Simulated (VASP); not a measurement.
# CsMg3 (Pmm2) in VASP: equation of state, part 2 of 2

VASP 6.6.1. Earlier steps stand in the parts before.

### 7 Equation of state, PBE, 41.11 Å³/atom (volume scaled by 1.06)

Input file INCAR:

```
SYSTEM = CsMg3
  ALGO = Normal
  EDIFF = 1E-7
  ENCUT = 520
  GGA = PE
  ISIF = 2
  ISMEAR = -1
  LASPH = .True.
  LCHARG = .False.
  LREAL = .False.
  LWAVE = .False.
  NBANDS = 16
  NELM = 60
  PREC = Accurate
  SIGMA = 0.05
```

Input file KPOINTS:

```
k-points
0
Gamma
  7 6 3
  0 0 0
```

Input file POSCAR:

```
CsMg3
1.0
    3.8262031559      0.0000000000      0.0000000000
    0.0000000000      4.9968746768      0.0000000000
    0.0000000000      0.0000000000      8.5999416841
Cs Mg
1 3
Direct
    0.5000000000      0.0000000000      0.1375930000
    0.5000000000      0.5000000000      0.7490380000
    0.0000000000      0.5000000000      0.4491800000
    0.0000000000      0.0000000000      0.6641890000
```

Potentials or basis: VASP PAW PBE potentials, release 64 (Cs_sv, Mg).

Launch:

```sh
$ cat potpaw_PBE.64/Cs_sv/POTCAR potpaw_PBE.64/Mg/POTCAR > POTCAR
$ mpirun -np 1 vasp_std > vasp.out
```

OUTCAR:

```text
SYSTEM = CsMg3
   EDIFF = 1E-7
   ENCUT = 520
   GGA = PE
   ISIF = 2
   ISMEAR = -1
   LASPH = .True.
   LREAL = .False.
   NELM = 60
   PREC = Accurate

 Found     32 irreducible k-points:

 Following reciprocal coordinates:
            Coordinates               Weight
  0.000000  0.000000  0.000000      1.000000
  0.142857  0.000000  0.000000      2.000000
  0.285714  0.000000  0.000000      2.000000
  0.428571  0.000000  0.000000      2.000000
  0.000000  0.166667  0.000000      2.000000
  0.142857  0.166667  0.000000      4.000000
   k-points           NKPTS =     32   k-points in BZ     NKDIM =     32   number of bands    NBANDS=     16
   number of dos      NEDOS =    301   number of ions     NIONS =      4
   total plane-waves  NPLWV =  71680
   dimension x,y,z NGX =    28 NGY =   40 NGZ =   64
   dimension x,y,z NGXF=    56 NGYF=   80 NGZF=  128
   ions per type =               1   3
   NGX,Y,Z   is equivalent  to a cutoff of  12.17, 13.31, 12.37 a.u.
   NGXF,Y,Z  is equivalent  to a cutoff of  24.33, 26.62, 24.74 a.u.
 SYSTEM =  CsMg3
   PREC   = accura    normal or accurate (medium, high low for compatibility)
   ISTART =      0    job   : 0-new  1-cont  2-samecut
   ICHARG =      2    charge: 1-file 2-atom 10-const
   ISPIN  =      1    spin polarized calculation?
   LNONCOLLINEAR =      F non collinear calculations
   LSORBIT =      F    spin-orbit coupling
   LASPH  =      T    aspherical Exc in radial PAW
   ENCUT  =  520.0 eV  38.22 Ry    6.18 a.u.   7.11  9.29 15.99*2*pi/ulx,y,z
   NELM   =     60;   NELMIN=  2; NELMDL= -5     # of ELM steps
   EDIFF  = 0.1E-06   stopping-criterion for ELM
   LREAL  =      F    real-space projection
   EDIFFG = 0.1E-05   stopping-criterion for IOM
   NSW    =      0    number of steps for IOM
   IBRION =     -1    ionic relax: 0-MD 1-quasi-New 2-CG
   NFREE  =      0    steps in history (QN), initial steepest desc. (CG)
   ISIF   =      2    stress and relaxation
   ISYM   =      2    0-nonsym 1-usesym 2-fastsym
   POTIM  = 0.5000    time-step for ionic-motion
   TEBEG  =    0.0;   TEEND  =   0.0 temperature during run
   PSTRESS=    0.0 pullay stress
   NELECT =      15.0000    total number of electrons
   NUPDOWN=      -1.0000    fix difference up-down
   EMIN   =  10.00;   EMAX   =-10.00  energy-range for DOS
   EFERMI =   0.00;   METHOD = LEGACY
   ISMEAR =    -1;   SIGMA  =   0.05  broadening in eV -4-tet -1-fermi 0-gaus
   EFERMI_NEDOS =   21; number of points for ismear=-14 and -15
   IALGO  =     38    algorithm
   IMIX   =      4    mixing-type and parameters
     AMIX     =   0.40;   BMIX     =  1.00
     AMIX_MAG =   1.60;   BMIX_MAG =  1.00
  volume/ion in A,a.u.               =      41.11       277.39
  Fermi-wavevector in a.u.,A,eV,Ry     =   0.736972  1.392676  7.389710  0.543128
  Thomas-Fermi vector in A             =   1.830541
   LORBIT       =      0    0 simple, 1 ext, 2 COOP (PROOUT), +10 PAW based schemes
   GGA     = PE    functional components
   LHFCALC =     F    Hartree Fock is set to
   AEXX    =    0.0000 exact exchange contribution
   IVDW    =     0    specifies the selected vdW correction
   LEPSILON=     F    determine dielectric tensor
   LRPA    =     F    only Hartree local field effects (RPA)
 non-spin polarized calculation
  energy-cutoff  :      520.00
  volume of cell :      164.42
 maximum number of plane-waves:      4462
   NGX = 15   NGY = 19   NGZ = 31

 number of electron      14.9999998 magnetization

 Free energy of the ion-electron system (eV)
  ---------------------------------------------------
  ext. energy  EPLUGINS =         0.00000000
  ---------------------------------------------------
  free energy    TOTEN  =        -4.31558506 eV

  energy without entropy =       -4.29034832  energy(sigma->0) =       -4.30296669

 E-fermi :   1.3576     XC(G=0):  -7.2047

 val. band max:        1.3450791947   @ k =   0.2857   0.1667   0.3333
 cond. band min:       1.3741057584   @ k =   0.2857   0.5000   0.3333
 fundamental gap:      0.0290265637
 Fermi energy:         1.3576053216

 k-point     1 :       0.0000    0.0000    0.0000
  band No.  band energies     occupation
      1     -21.9865      2.00000
      2      -8.7978      2.00000
      3      -8.7287      2.00000
      4      -8.1976      2.00000
      5      -3.9632      2.00000
      6      -0.9083      2.00000
[... 8 lines left out ...]
     15       6.2281      0.00000
     16       6.6824      0.00000

 k-point     2 :       0.1429    0.0000    0.0000
  band No.  band energies     occupation
      1     -21.9587      2.00000
      2      -8.7574      2.00000
      3      -8.6940      2.00000
      4      -8.4994      2.00000
      5      -3.7514      2.00000
      6      -0.7407      2.00000
[... 8 lines left out ...]
     15       4.9842      0.00000
     16       5.9712      0.00000

 k-point     3 :       0.2857    0.0000    0.0000
  band No.  band energies     occupation
      1     -21.8951      2.00000
      2      -9.0994      2.00000
      3      -8.6634      2.00000
      4      -8.6140      2.00000
      5      -3.1273      2.00000
      6      -0.2805      2.00000
[... 8 lines left out ...]
     15       4.8439      0.00000
     16       5.3485      0.00000

 k-point     4 :       0.4286    0.0000    0.0000
  band No.  band energies     occupation
      1     -21.8427      2.00000
      2      -9.5237      2.00000
      3      -8.5852      2.00000
      4      -8.5477      2.00000
      5      -2.1241      2.00000
      6      -0.6384      2.00000
[... 8 lines left out ...]
     15       4.9987      0.00000
     16       5.2540      0.00000

 k-point     5 :       0.0000    0.1667    0.0000
  band No.  band energies     occupation
      1     -21.9846      2.00000
      2      -8.7902      2.00000
      3      -8.7811      2.00000
      4      -8.1950      2.00000
      5      -3.7951      2.00000
      6      -0.8337      2.00000
[... 8 lines left out ...]
     15       5.7530      0.00000
     16       6.1983      0.00000

 k-point     6 :       0.1429    0.1667    0.0000
  band No.  band energies     occupation
      1     -21.9569      2.00000
      2      -8.7506      2.00000
      3      -8.7443      2.00000
      4      -8.4953      2.00000
      5      -3.5847      2.00000
      6      -0.6628      2.00000
[... 8 lines left out ...]
     15       5.6251      0.00000
     16       5.8113      0.00000

 [... further k-points ...]
[... 5 lines left out ...]
  --------------------------------------------------------------------------------------
  -------------------------------------------------------------------------------------
  Total       -1.1382938     -0.3382018     -0.6405602      0.0000000      0.0000000      0.0000000
  in kB      -11.0918236     -3.2955240     -6.2417817      0.0000000      0.0000000      0.0000000
  external PRESSURE =      -6.8763764 kB  Pullay stress =       0.0000000 kB

 VOLUME and BASIS-vectors are now :
 -----------------------------------------------------------------------------
  energy-cutoff  :      520.00
  volume of cell :      164.42
      direct lattice vectors                 reciprocal lattice vectors
     3.826203156  0.000000000  0.000000000     0.261355699  0.000000000  0.000000000
     0.000000000  4.996874677  0.000000000     0.000000000  0.200125091  0.000000000
     0.000000000  0.000000000  8.599941684     0.000000000  0.000000000  0.116279858

 POSITION                                       TOTAL-FORCE (eV/Angst)
 -----------------------------------------------------------------------------------
      1.91310      0.00000      1.18329         0.000000      0.000000      0.004000
      1.91310      2.49844      6.44168         0.000000      0.000000     -0.141976
      0.00000      2.49844      3.86292         0.000000      0.000000      0.081822
      0.00000      0.00000      5.71199         0.000000      0.000000      0.056155
 -----------------------------------------------------------------------------------
    total drift:                               -0.000000      0.000000      0.000260

  FREE ENERGIE OF THE ION-ELECTRON SYSTEM (eV)
  ---------------------------------------------------
  free  energy   TOTEN  =        -4.3155850638 eV

  energy  without entropy=       -4.2903483156  energy(sigma->0) =       -4.30296669
```

OSZICAR:

```text
N       E                     dE             d eps       ncg     rms          rms(c)
DAV:   1     0.644078490092E+02    0.64408E+02   -0.46813E+03  1024   0.670E+02
DAV:   2     0.324918024569E+01   -0.61159E+02   -0.57562E+02  1408   0.107E+02
DAV:   3    -0.427757213922E+01   -0.75268E+01   -0.75076E+01  1368   0.371E+01
DAV:   4    -0.437912378681E+01   -0.10155E+00   -0.10154E+00  1296   0.548E+00
DAV:   5    -0.437983488488E+01   -0.71110E-03   -0.71108E-03  1384   0.499E-01    0.116E+00
DAV:   6    -0.432622499199E+01    0.53610E-01   -0.35227E-02  1400   0.734E-01    0.700E-01
DAV:   7    -0.431626055526E+01    0.99644E-02   -0.25960E-02  1448   0.688E-01    0.275E-01
DAV:   8    -0.431585631902E+01    0.40424E-03   -0.69477E-03  1200   0.375E-01    0.471E-02
DAV:   9    -0.431555996359E+01    0.29636E-03   -0.66405E-04  1336   0.101E-01    0.240E-02
DAV:  10    -0.431558326515E+01   -0.23302E-04   -0.91336E-05  1320   0.466E-02    0.862E-03
DAV:  11    -0.431558461490E+01   -0.13497E-05   -0.91486E-06  1384   0.123E-02    0.278E-03
DAV:  12    -0.431558512162E+01   -0.50672E-06   -0.17369E-06  1344   0.597E-03    0.555E-04
DAV:  13    -0.431558506379E+01    0.57830E-07   -0.74297E-08  1152   0.128E-03
   1 F= -.43155851E+01 E0= -.43029667E+01  d E =-.252367E-01
```

stdout:

```text
POSCAR found type information on POSCAR CsMg
 POSCAR found :  2 types and       4 ions
 scaLAPACK will be used
 LDA part: xc-table for (Slater+PW92), standard interpolation
 POSCAR, INCAR and KPOINTS ok, starting setup
 FFT: planning ... GRIDC
 FFT: planning ... GRID_SOFT
 FFT: planning ... GRID
 WAVECAR not read
 entering main loop
```

Run time: 1.9 min. Hardware: 1 thread of Intel Xeon Platinum 8175M at 2.50GHz (Skylake/Cascade Lake), shared host; peak memory 0.29 GiB.

What came out:

| Quantity | Value |
| --- | --- |
| Free energy | -4.3156 eV |
| Pressure | -0.7 GPa |
| Largest force | 0.142 eV/Å |
| Band gap on the k mesh | none (metal or under the smearing width) |

### 8 Equation of state, PBE

No new run: the results of the series are fitted here.

Results:

```
Equilibrium volume                        : 38.81 Å³/atom
Bulk modulus at fixed shape and positions : 13.4 GPa
Pressure derivative of the bulk modulus   : 4.1
```

Energy against volume, from the lowest point:
```csv
volume (Å³/atom),energy (meV/atom)
36.452,6.66
37.228,2.90
38.003,0.73
38.779,0.00
39.555,0.57
40.330,2.32
41.106,5.14
```

Caveat: the cell was scaled at fixed shape and fractional positions, which overstates the stiffness of a crystal with free parameters, most of all of layers and chains.
